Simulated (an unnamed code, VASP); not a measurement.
**Si2Ni: VASP beside the unnamed code**

One calculation is typed for both programs; each brings its own data sets. How far apart do they land? The cell is taken from a series of runs on this material, whose earlier steps may have relaxed, scaled, displaced or heated it; both programs get it as it stands.

Main program and level: unnamed code; plane waves, with VASP 6.6.1 beside it; PBEsol.

### 1. The structure

It takes space group I4/mmm (No. 139, tetragonal). The conventional cell has a = 3.827 Å, b = 3.827 Å, c = 5.336 Å, α = 90.00°, β = 90.00°, γ = 90.00°. Nearest to Si lie 4 Ni at 2.33 Å. Nearest to Ni lie 8 Si at 2.33 Å. Farther neighbours are not listed.

### 2. The unnamed code: zone-centre phonons, PBEsol

The unnamed code runs on its PAW soft_1 files.

Second derivatives magnify differences that forces hide, and they need a tight electronic threshold.

input.yaml reads:

```yaml
crystal:
  lattice:
    - [0.0, 2.7062760505, 2.6678457652]
    - [2.7062760505, 0.0, 2.6678457652]
    - [2.7062760505, 2.7062760505, 0.0]
  atoms:
    - { symbol: Si, position: [0.25, 0.25, 0.25] }
    - { symbol: Si, position: [0.75, 0.75, 0.75] }
    - { symbol: Ni, position: [0.0, 0.0, 0.0] }
kpoints:
  mp_grid: { grid: [16, 16, 16] }
hamiltonian:
  xc: pbesol
  pseudopotentials: { kind: paw, paw: { folder: soft_1 }, xc_functional: pbe }
scf:
  occupations: { method: methfessel_paxton, width: 0.2 }
output:
  eigenvalues: true
phonons:
  method: dfpt
```

The run is started by

```sh
> dft run input.yaml --threads 4 --pin off --max-ram 10240MiB --backend cpu --events-out ev --progress --plain --runs-dir out
```

Numbers of over 12 decimals in the logs are rounded to 6 here.

Output:

```text
zone centre: on kpoints.mp_grid the ground state, and the responses unless they are solved on pairs of k-points, stand on 621 of the mesh's 4096 k-points, reduced under 4 symmetry operations, with k and −k counted as one. Each operation leaves every solved displacement unchanged or reverses it
Engine: dft, aarch64-unknown-linux-gnu
Pseudopotentials: kind: paw
Pseudopotential: Si, paw, valence charge 4, recommended cutoff 420 eV (normal), soft_1/Si.paw
Pseudopotential: Ni, paw, valence charge 18, recommended cutoff 420 eV (normal), soft_1/Ni.paw
Functional definition: PBEsol
  exchange = pbesol_x
  correlation = pbesol_c
Crystal: 3 atoms, lattice volume = 39.078 Å³
Basis set: ecut = 420 eV, 741 PW (Γ), exchange–correlation on 54×54×54 points (8 copies of the dense FFT grid, shifted against one another)
Bands: 17, of which v1, the nominal top of the filled ones, is band 13 counted from 1 (12 counted from 0)
Symmetry: 16 space group operations
k-points: 621 of 4096 (irreducible under 4 space group operations, time reversal used)
Non-local potential: Si, projectors of the file, l = 0: 2, l = 1: 2, l = 2: 1
Non-local potential: Ni, projectors of the file, l = 0: 3, l = 1: 2, l = 2: 3, l = 3: 1
PAW form: soft (Blöchl's): semilocal exchange-correlation on the pseudo side does not see the compensation charge
PAW frozen core: Si, regenerated for the run's functional, and the local potential with it (the file was generated under x = pbe(κ = 0.804, μ = 0.219515), c = pbe(β = 0.066725))
PAW frozen core: Ni, regenerated for the run's functional, and the local potential with it (the file was generated under x = pbe(κ = 0.804, μ = 0.219515), c = pbe(β = 0.066725))
PAW one-centre angular grid: Si, 110 points (default); XC on 64 Gauss nodes
PAW one-centre angular grid: Ni, 590 points (default); XC on 64 Gauss nodes
Initial density: superposition of atomic densities (chi_scale 0.1, normalization cell, long waves kept (reshape's long-wave potential 0.00 eV rms))
Initial wavefunctions: pseudopotential atomic-orbital guess
Functional: x = pbesol(κ = 0.804, μ = 0.123457), c = pbesol(β = 0.046)
SCF iter   1: F=—  HF=-7050.185475 eV  |F-HF|=—  |Δ(HF+E_count)|=         —  Δρ=8.43e-2  dr2=3.72e0  ethr=3.10e-3  ⟨swp⟩=5.3  Hψ=53612  notcnv=0
preconditioner: auto → Kerker (q_TF=auto, 2.549 Å⁻¹)  [metal: Δε(μ)=0.015 eV  Ē_g=8.915 eV  σ=0.200 eV  W_gap=0.06  n_scr=14 (ndim 8)  ℏωp=25.2 eV  f_vac=0.000  D(μ)=0.80/eV (n_scr^D=0)]
SCF iter   2: F=—  HF=-7049.674617 eV  |F-HF|=—  |Δ(HF+E_count)|=   5.11e-1  S|Δr|=    0.00e0  Δρ=3.93e-2  dr2=1.08e0  ethr=3.10e-3  ⟨swp⟩=2.2  Hψ=18396  notcnv=0  defer=11
SCF iter   3: F=—  HF=-7049.361183 eV  |F-HF|=—  |Δ(HF+E_count)|=   3.13e-1  S|Δr|=    0.00e0  Δρ=2.36e-2  dr2=2.31e-1  ethr=3.10e-3  ⟨swp⟩=2.8  Hψ=20276  notcnv=0  defer=11
SCF iter   4: F=—  HF=-7049.325852 eV  |F-HF|=—  |Δ(HF+E_count)|=   3.53e-2  S|Δr|=    0.00e0  Δρ=9.61e-3  dr2=2.70e-2  ethr=8.88e-4  ⟨swp⟩=2.0  Hψ=17566  notcnv=0  defer=9
SCF iter   5: F=—  HF=-7049.325511 eV  |F-HF|=—  |Δ(HF+E_count)|=   3.41e-4  S|Δr|=    0.00e0  Δρ=4.52e-3  dr2=7.36e-3  ethr=1.04e-4  ⟨swp⟩=2.2  Hψ=15284  notcnv=0  defer=6
SCF iter   6: F=—  HF=-7049.325133 eV  |F-HF|=—  |Δ(HF+E_count)|=   3.78e-4  S|Δr|=    0.00e0  Δρ=2.21e-3  dr2=1.86e-3  ethr=2.83e-5  ⟨swp⟩=1.0  Hψ=10551  notcnv=0  defer=6
SCF iter   7: F=—  HF=-7049.324972 eV  |F-HF|=—  |Δ(HF+E_count)|=   1.61e-4  S|Δr|=    0.00e0  Δρ=3.02e-4  dr2=4.06e-5  ethr=7.14e-6  ⟨swp⟩=1.0  Hψ=10622  notcnv=0  defer=6
SCF iter   8: F=—  HF=-7049.324978 eV  |F-HF|=—  |Δ(HF+E_count)|=   5.64e-6  S|Δr|=    0.00e0  Δρ=2.69e-5  dr2=3.45e-7  ethr=1.56e-7  ⟨swp⟩=2.4  Hψ=15301  notcnv=0  defer=6
SCF iter   9: F=—  HF=-7049.324992 eV  |F-HF|=—  |Δ(HF+E_count)|=   1.44e-5  S|Δr|=    0.00e0  Δρ=5.37e-6  dr2=1.03e-8  ethr=1.33e-9  ⟨swp⟩=2.0  Hψ=15853  notcnv=0  defer=6
SCF iter  10: F=—  HF=-7049.324992 eV  |F-HF|=—  |Δ(HF+E_count)|=  7.33e-10  S|Δr|=    0.00e0  Δρ=5.44e-7  dr2=8.15e-11  ethr=3.97e-11  ⟨swp⟩=1.9  Hψ=15428  notcnv=0  defer=6
SCF iter  11: F=-7049.324992 eV  HF=-7049.324992 eV  |F-HF|=0.00e0  |Δ(HF+E_count)|=  1.82e-12  S|Δr|=    0.00e0  Δρ=1.53e-7  dr2=7.67e-12  ethr=1.00e-12  ⟨swp⟩=6.2  Hψ=51172  notcnv=0
the search or the solves at the SCF's close seem to have found levels that the self-consistency loop had missed (the run counts 2). By its estimate they hold under 1e-12 electrons; where the run keeps them, the occupations were computed again with them
SCF 1 converged in 11 iterations: F = -7049.324992 eV  dr2 = 7.67e-12
  greatest PAW one-centre occupation: 1.000 electrons in one spin orbital (limit 2), on the Ni atom at site 2 (counted from 0), in its partial waves of l = 1
DFPT response loops at Γ: preconditioner auto → Kerker (q_TF=auto, 2.549 Å⁻¹) (partly filled bands, converged f_vac=0.000); β = 1.00, the filter's whole step (`scf.mixing.beta` (0.50) is not read by the response loops under this deck's `scf.mixing.preconditioner`; to damp them name `kerker` or `kerker_dos`, under which they read `scf.mixing.beta`, and type it under 1.00, their step now; both keys bind the ground state too); Broyden in place of MSR1
SCF converged after 11 iterations
Stability not checked: this state was not tested for a lower state beside it, because cold or Methfessel-Paxton smearing, or corrected tetrahedra, fill the levels in a way that the test cannot read (fill_not_monotonic; see scf.lower_state_search)
Free energy (F): -7049.324992 eV
Harris-Foulkes:  -7049.324992 eV  (|F-HF|=0.00e0)
Internal energy: -7049.324842 eV  (E = F + TS)
E sigma→0 (E₀):  -7049.324955 eV
Entropy (-TS):   -0.000150 eV (-0.050 meV/atom)
Fermi energy:    13.302653 eV
--- Per-component energies (eV) ---
  E_band       = -343.890222
  E_kinetic    = 430.182244
  E_local      = -4192.446335  (includes V_loc(G=0)·N_el)
  E_nonlocal   = -75.425526
  E_hartree    = 2167.803339
  E_xc         = -228.609861
  E_vxc        = -247.181379  (∫ρ·V_xc dr)
  E_paw        = -2614.188430  (= ΣΔE_a)
  E_vpaw       = -594.627066  (= ΣTr[D̂ρ^β])
  E_aug_tail   = 0.000959  (compensation charges beyond the density's cutoff)
  E_ewald      = -2536.901643
  E_core_change = 0.260411  (= ΣΔE_core)
  E_smearing   = -0.000150  (= −TS)
  E_closure    = -0.000000  (closes the sum)
  Σ components = -7049.324992   (vs F -7049.324992, Δ=0.00e0)
--- Band table (eV; the first three rows and the last of 621) ---
  k-point 0: bands = [... 9 lower, 9.7395, 13.0940, 14.9148, 15.0977, 15.0977, 15.4509, 15.4509, 15.6061]
  k-point 1: bands = [... 9 lower, 9.7277, 13.0197, 14.2271, 14.6490, 14.6750, 15.8826, 15.8997, 16.4442]
  k-point 2: bands = [... 9 lower, 9.6977, 12.4350, 13.9274, 14.1431, 14.1503, 16.2552, 16.3019, 17.3168]
  k-point 620: bands = [... 9 lower, 9.6251, 9.6251, 9.8084, 10.1307, 12.8456, 14.5673, 21.0578, 21.6286]
--- Phonons (Γ-DFPT): 4 representative perturbations + reference, on 621 of 4096 k-points (Σ response iterations 12) ---
  k mesh reduced under 4 symmetry operations, with k and −k counted as one. Each operation leaves every solved displacement unchanged or reverses it
  ASR residual: 1.099e-4 → 0.000e0 eV/Å²; symmetrization residual: 6.736e-7 eV/Å²
  ASR residual per site (eV/Å²): 3.43e-5 3.43e-5 1.10e-4
  Γ frequencies (cm⁻¹): 0.00 0.00 0.00 310.31 312.30 312.30 325.06 325.06 342.05
  non-analytic LO–TO correction: not included (Born effective charges unavailable; polar crystals: no LO–TO splitting at Γ)
```

It took 42 s on 4 threads of Arm Neoverse V2, shared host; peak memory 1.5 GiB.

The column dr2 measures how far the density is from self-consistency, as an energy; F and HF (Harris–Foulkes) agree once it is small.

(Part 1 of 2 ends here.)

[Lines on the potential files, build, host, timing and source positions are cut from VASP's logs without a mark.]

[Logs are printed without paths, hosts, clocks, repeated set-up lines and the standing remarks that a program may print on its own settings, such as how far it seeks lower states.]

[Hosts, paths, dates, database ids (printed as entryN), source tags and the programs' standing remarks are cut or masked in the printed files.]

[VASP runs that did not converge can be left out without a line of their own.]
